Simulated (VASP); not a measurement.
# HgPd (P4/mmm) in VASP: single point with PBEsol

Aim: the single point of HgPd with PBEsol.

Program: VASP 6.6.1. These are calculated values, not measurements. Logs are shortened: lines on timing, memory, paths and dates and some standing lists are left out, and cuts for length are marked.

### 1 The cell of the first run

Symmetry: P4/mmm, No. 123, tetragonal system. The conventional cell has a = 3.022 Å, b = 3.022 Å, c = 3.713 Å, α = 90.00°, β = 90.00°, γ = 90.00°. Hg (site symmetry 4/mmm) has 8 Pd at 2.83 Å and 6 Hg at 3.02 to 3.71 Å within 3.8 Å. Within 3.8 Å of Pd (site symmetry 4/mmm) lie 8 Hg at 2.83 Å and 6 Pd at 3.02 to 3.71 Å.

### 2 Single point, PBEsol

Contents of INCAR:

```
  ALGO = Normal
  EDIFF = 1E-6
  ENCUT = 540
  GGA = PS
  GGA_COMPAT = False
  ISIF = 2
  ISMEAR = -1
  LASPH = True
  LCHARG = False
  LREAL = False
  LWAVE = False
  NBANDS = 26
  NELM = 120
  PREC = Accurate
  SIGMA = 0.1
```

Contents of KPOINTS:

```
k-points
0
Gamma
  12 12 10
```

Contents of POSCAR:

```
HgPd
1.0
    3.0219828457      0.0000000000      0.0000000000
    0.0000000000      3.0219828457      0.0000000000
    0.0000000000      0.0000000000      3.7128821489
Hg Pd
1 1
Direct
    0.0000000000      0.0000000000      0.0000000000
    0.5000000000      0.5000000000      0.5000000000
```

Potentials or basis: VASP PAW PBE potentials, release 64 (Hg_sv_GW, Pd_sv_GW).

Command:

```sh
cat potpaw_PBE.64/Hg_sv_GW/POTCAR potpaw_PBE.64/Pd_sv_GW/POTCAR > POTCAR
mpirun -np 1 vasp_std > vasp.out
```

OUTCAR:

```text
EDIFF = 1E-6
   ENCUT = 540
   GGA = PS
   ISIF = 2
   ISMEAR = -1
   LASPH = True
   LREAL = False
   NELM = 120
   PREC = Accurate

 ion  position               nearest neighbor table
   1  0.000  0.000  0.000-   2 2.83   2 2.83   2 2.83   2 2.83   2 2.83   2 2.83   2 2.83   2 2.83

   2  0.500  0.500  0.500-   1 2.83   1 2.83   1 2.83   1 2.83   1 2.83   1 2.83   1 2.83   1 2.83

  LATTYP: Found a simple tetragonal cell.
 ALAT       =     3.0219828457
 C/A-ratio  =     1.2286244954

  Lattice vectors:

 A1 = (   3.0219828457,   0.0000000000,   0.0000000000)
 A2 = (   0.0000000000,   3.0219828457,   0.0000000000)
 A3 = (   0.0000000000,   0.0000000000,   3.7128821489)

Analysis of symmetry for initial positions (statically):
=====================================================================
 Subroutine PRICEL returns:
 Original cell was already a primitive cell.

 Routine SETGRP: Setting up the symmetry group for a
 simple tetragonal supercell.

 Subroutine GETGRP returns: Found 16 space group operations
 (whereof 16 operations were pure point group operations)
 out of a pool of 16 trial point group operations.

The static configuration has the point symmetry D_4h.

Analysis of symmetry for dynamics (positions and initial velocities):
=====================================================================
 Subroutine PRICEL returns:
 Original cell was already a primitive cell.

 Routine SETGRP: Setting up the symmetry group for a
 simple tetragonal supercell.

 Subroutine GETGRP returns: Found 16 space group operations
 (whereof 16 operations were pure point group operations)
 out of a pool of 16 trial point group operations.

The dynamic configuration has the point symmetry D_4h.

 Subroutine INISYM returns: Found 16 space group operations
 (whereof 16 operations are pure point group operations),
 and found     1 'primitive' translations

----------------------------------------------------------------------------------------

                                     Primitive cell

  volume of cell :      33.9075

  direct lattice vectors                    reciprocal lattice vectors
     3.021982846  0.000000000  0.000000000     0.330908563  0.000000000  0.000000000
     0.000000000  3.021982846  0.000000000     0.000000000  0.330908563  0.000000000
     0.000000000  0.000000000  3.712882149     0.000000000  0.000000000  0.269332545

  length of vectors
     3.021982846  3.021982846  3.712882149     0.330908563  0.330908563  0.269332545

  position of ions in fractional coordinates (direct lattice)
     0.000000000  0.000000000  0.000000000
     0.500000000  0.500000000  0.500000000

  ion indices of the primitive-cell ions
   primitive index   ion index
                 1           1
                 2           2

----------------------------------------------------------------------------------------

 KPOINTS: k-points

Automatic generation of k-mesh.
 Grid dimensions read from file:
 generate k-points for:   12   12   10

 Generating k-lattice:

  Cartesian coordinates                     Fractional coordinates (reciprocal lattice)
     0.027575714  0.000000000  0.000000000     0.083333333  0.000000000  0.000000000
     0.000000000  0.027575714  0.000000000     0.000000000  0.083333333  0.000000000
     0.000000000  0.000000000  0.026933255     0.000000000  0.000000000  0.100000000

  Length of vectors
     0.027575714  0.027575714  0.026933255

  Shift w.r.t. Gamma in fractional coordinates (k-lattice)
     0.000000000  0.000000000  0.000000000

 Subroutine IBZKPT returns following result:
 ===========================================

 Found    168 irreducible k-points:

 Following reciprocal coordinates:
            Coordinates               Weight
  0.000000  0.000000  0.000000      1.000000
  0.083333  0.000000  0.000000      4.000000
  0.166667  0.000000  0.000000      4.000000
  0.250000  0.000000  0.000000      4.000000
  0.333333  0.000000  0.000000      4.000000
  0.416667  0.000000  0.000000      4.000000
[... 16 lines left out ...]
  0.333333  0.333333  0.000000      4.000000
  0.416667  0.333333  0.000000      8.000000
 [... further k-points ...]
   k-points           NKPTS =    168   k-points in BZ     NKDIM =    168   number of bands    NBANDS=     26
   number of dos      NEDOS =    301   number of ions     NIONS =      2
   total plane-waves  NPLWV =  16128
   dimension x,y,z NGX =    24 NGY =   24 NGZ =   28
   dimension x,y,z NGXF=    48 NGYF=   48 NGZF=   56
   ions per type =               1   1
   NGX,Y,Z   is equivalent  to a cutoff of  13.20, 13.20, 12.54 a.u.
   NGXF,Y,Z  is equivalent  to a cutoff of  26.41, 26.41, 25.07 a.u.
 SYSTEM =  unknown system
   PREC   = accura    normal or accurate (medium, high low for compatibility)
   ISTART =      0    job   : 0-new  1-cont  2-samecut
   ICHARG =      2    charge: 1-file 2-atom 10-const
   ISPIN  =      1    spin polarized calculation?
   LNONCOLLINEAR =      F non collinear calculations
   LSORBIT =      F    spin-orbit coupling
   LASPH  =      T    aspherical Exc in radial PAW
   ENCUT  =  540.0 eV  39.69 Ry    6.30 a.u.   5.73  5.73  7.04*2*pi/ulx,y,z
   NELM   =    120;   NELMIN=  2; NELMDL= -5     # of ELM steps
   EDIFF  = 0.1E-05   stopping-criterion for ELM
   LREAL  =      F    real-space projection
   EDIFFG = 0.1E-04   stopping-criterion for IOM
   NSW    =      0    number of steps for IOM
   IBRION =     -1    ionic relax: 0-MD 1-quasi-New 2-CG
   NFREE  =      0    steps in history (QN), initial steepest desc. (CG)
   ISIF   =      2    stress and relaxation
   ISYM   =      2    0-nonsym 1-usesym 2-fastsym
   POTIM  = 0.5000    time-step for ionic-motion
   TEBEG  =    0.0;   TEEND  =   0.0 temperature during run
   PSTRESS=    0.0 pullay stress
   NELECT =      38.0000    total number of electrons
   NUPDOWN=      -1.0000    fix difference up-down
   EMIN   =  10.00;   EMAX   =-10.00  energy-range for DOS
   EFERMI =   0.00;   METHOD = LEGACY
   ISMEAR =    -1;   SIGMA  =   0.10  broadening in eV -4-tet -1-fermi 0-gaus
   EFERMI_NEDOS =   21; number of points for ismear=-14 and -15
   IALGO  =     38    algorithm
   IMIX   =      4    mixing-type and parameters
     AMIX     =   0.40;   BMIX     =  1.00
     AMIX_MAG =   1.60;   BMIX_MAG =  1.00
  volume/ion in A,a.u.               =      16.95       114.41
  Fermi-wavevector in a.u.,A,eV,Ry     =   1.700478  3.213437 39.342945  2.891625
  Thomas-Fermi vector in A             =   2.780606
   LORBIT       =      0    0 simple, 1 ext, 2 COOP (PROOUT), +10 PAW based schemes
   GGA     = PS    functional components
   LHFCALC =     F    Hartree Fock is set to
   AEXX    =    0.0000 exact exchange contribution
   IVDW    =     0    specifies the selected vdW correction
   LEPSILON=     F    determine dielectric tensor
   LRPA    =     F    only Hartree local field effects (RPA)
 non-spin polarized calculation
  energy-cutoff  :      540.00
  volume of cell :       33.91
 maximum number of plane-waves:       992
 NGX is ok and might be reduce to    24
   NGX = 11   NGY = 11   NGZ = 15

 number of electron      37.9999993 magnetization

 Free energy of the ion-electron system (eV)
  ---------------------------------------------------
  ext. energy  EPLUGINS =         0.00000000
  ---------------------------------------------------
  free energy    TOTEN  =        -5.59463147 eV

  energy without entropy =       -5.57844944  energy(sigma->0) =       -5.58654046

 E-fermi :   8.4698     XC(G=0): -13.2221

 val. band max:        8.4648863647   @ k =   0.5000   0.0833   0.3000
 cond. band min:       8.5427956976   @ k =   0.2500   0.2500   0.5000
 fundamental gap:      0.0779093329
 Fermi energy:         8.4698313872

 k-point     1 :       0.0000    0.0000    0.0000
  band No.  band energies     occupation
      1    -106.8830      2.00000
      2     -75.6813      2.00000
      3     -55.1623      2.00000
      4     -55.1623      2.00000
      5     -55.1553      2.00000
      6     -41.4834      2.00000
[... 18 lines left out ...]
     25      23.4405      0.00000
     26      24.8587      0.00000

 k-point     2 :       0.0833    0.0000    0.0000
  band No.  band energies     occupation
      1    -106.8830      2.00000
      2     -75.6810      2.00000
      3     -55.1651      2.00000
      4     -55.1620      2.00000
      5     -55.1550      2.00000
      6     -41.4830      2.00000
[... 18 lines left out ...]
     25      23.8657      0.00000
     26      25.4877      0.00000

 k-point     3 :       0.1667    0.0000    0.0000
  band No.  band energies     occupation
      1    -106.8828      2.00000
      2     -75.6801      2.00000
      3     -55.1731      2.00000
      4     -55.1613      2.00000
      5     -55.1543      2.00000
      6     -41.4821      2.00000
[... 18 lines left out ...]
     25      23.9722      0.00000
     26      24.4485      0.00000

 k-point     4 :       0.2500    0.0000    0.0000
  band No.  band energies     occupation
      1    -106.8825      2.00000
      2     -75.6788      2.00000
      3     -55.1842      2.00000
      4     -55.1605      2.00000
      5     -55.1534      2.00000
      6     -41.4806      2.00000
[... 18 lines left out ...]
     25      23.6535      0.00000
     26      23.8193      0.00000

 k-point     5 :       0.3333    0.0000    0.0000
  band No.  band energies     occupation
      1    -106.8822      2.00000
      2     -75.6776      2.00000
      3     -55.1952      2.00000
      4     -55.1597      2.00000
      5     -55.1524      2.00000
      6     -41.4792      2.00000
[... 18 lines left out ...]
     25      22.5402      0.00000
     26      23.6094      0.00000

 k-point     6 :       0.4167    0.0000    0.0000
  band No.  band energies     occupation
      1    -106.8820      2.00000
      2     -75.6767      2.00000
      3     -55.2033      2.00000
      4     -55.1590      2.00000
      5     -55.1517      2.00000
      6     -41.4804      2.00000
[... 427 lines left out ...]
 k-point    21 :       0.4167    0.2500    0.0000
  band No.  band energies     occupation
      1    -106.8814      2.00000
      2     -75.6742      2.00000
      3     -55.2016      2.00000
      4     -55.1811      2.00000
      5     -55.1501      2.00000
      6     -41.4760      2.00000
[... 18 lines left out ...]
     25      20.4317      0.00000
     26      20.9653      0.00000

 k-point    22 :       0.5000    0.2500    0.0000
  band No.  band energies     occupation
      1    -106.8813      2.00000
      2     -75.6738      2.00000
      3     -55.2045      2.00000
      4     -55.1808      2.00000
      5     -55.1498      2.00000
      6     -41.4811      2.00000
[... 18 lines left out ...]
     25      19.7664      0.00000
     26      19.8956      0.00000

 k-point    23 :       0.3333    0.3333    0.0000
  band No.  band energies     occupation
      1    -106.8813      2.00000
      2     -75.6738      2.00000
      3     -55.1927      2.00000
      4     -55.1926      2.00000
      5     -55.1499      2.00000
      6     -41.4743      2.00000
[... 18 lines left out ...]
     25      20.8868      0.00000
     26      21.7643      0.00000

 k-point    24 :       0.4167    0.3333    0.0000
  band No.  band energies     occupation
      1    -106.8811      2.00000
      2     -75.6729      2.00000
      3     -55.2008      2.00000
      4     -55.1921      2.00000
      5     -55.1492      2.00000
      6     -41.4739      2.00000
[... 18 lines left out ...]
     25      20.0519      0.00000
     26      20.7537      0.00000

 [... further k-points ...]
[... 5 lines left out ...]
  --------------------------------------------------------------------------------------
  -------------------------------------------------------------------------------------
  Total       -0.2756110     -0.2756110     -0.2745609      0.0000000      0.0000000      0.0000000
  in kB      -13.0230283    -13.0230283    -12.9734093      0.0000000      0.0000000      0.0000000
  external PRESSURE =     -13.0064887 kB  Pullay stress =       0.0000000 kB

 VOLUME and BASIS-vectors are now :
 -----------------------------------------------------------------------------
  energy-cutoff  :      540.00
  volume of cell :       33.91
      direct lattice vectors                 reciprocal lattice vectors
     3.021982846  0.000000000  0.000000000     0.330908563  0.000000000  0.000000000
     0.000000000  3.021982846  0.000000000     0.000000000  0.330908563  0.000000000
     0.000000000  0.000000000  3.712882149     0.000000000  0.000000000  0.269332545

 POSITION                                       TOTAL-FORCE (eV/Angst)
 -----------------------------------------------------------------------------------
      0.00000      0.00000      0.00000         0.000000      0.000000      0.000000
      1.51099      1.51099      1.85644         0.000000      0.000000      0.000000
 -----------------------------------------------------------------------------------
    total drift:                                0.000000      0.000000     -0.000000

  FREE ENERGIE OF THE ION-ELECTRON SYSTEM (eV)
  ---------------------------------------------------
  free  energy   TOTEN  =        -5.5946314738 eV

  energy  without entropy=       -5.5784494408  energy(sigma->0) =       -5.58654046
```

Run time: 64 s. Hardware: 1 thread of Intel Xeon Platinum 8559C (Emerald Rapids), shared host; peak memory 0.33 GiB.

Results:

| Property | Result |
| --- | --- |
| Free energy | -5.5946 eV |
| Pressure | -1.3 GPa |
| Band gap on the k mesh | zero (bands 19 and 20 overlap by 3.78 eV) |

Levels at points of the mesh, in eV from the Fermi level:
```
           k point  band 16  band 17  band 18  band 19  band 20  band 21  band 22  band 23
(0.00, 0.00, 0.00)    -2.73    -1.50    -1.50    -1.36     2.54     8.12     8.12     8.37
(0.50, 0.00, 0.00)    -3.52    -3.48    -2.45    -1.97     0.24     9.85    10.10    10.95
(0.50, 0.50, 0.00)    -1.65    -1.65    -0.81    -0.08    -0.08     3.22     6.39    10.24
(0.00, 0.00, 0.50)    -3.82    -2.38    -2.38    -1.90    -1.53    12.76    12.76    14.14
(0.50, 0.00, 0.50)    -1.68    -1.54    -1.49    -1.35    -0.89     1.98     4.47    13.16
(0.50, 0.50, 0.50)    -4.08    -1.69    -0.81     1.60     5.42     5.42     6.41     6.41
```

Caveat: the PAW data sets were made with another functional, which shifts forces and pressure a little; spin-orbit coupling is left out, which moves the levels of the heavy elements.
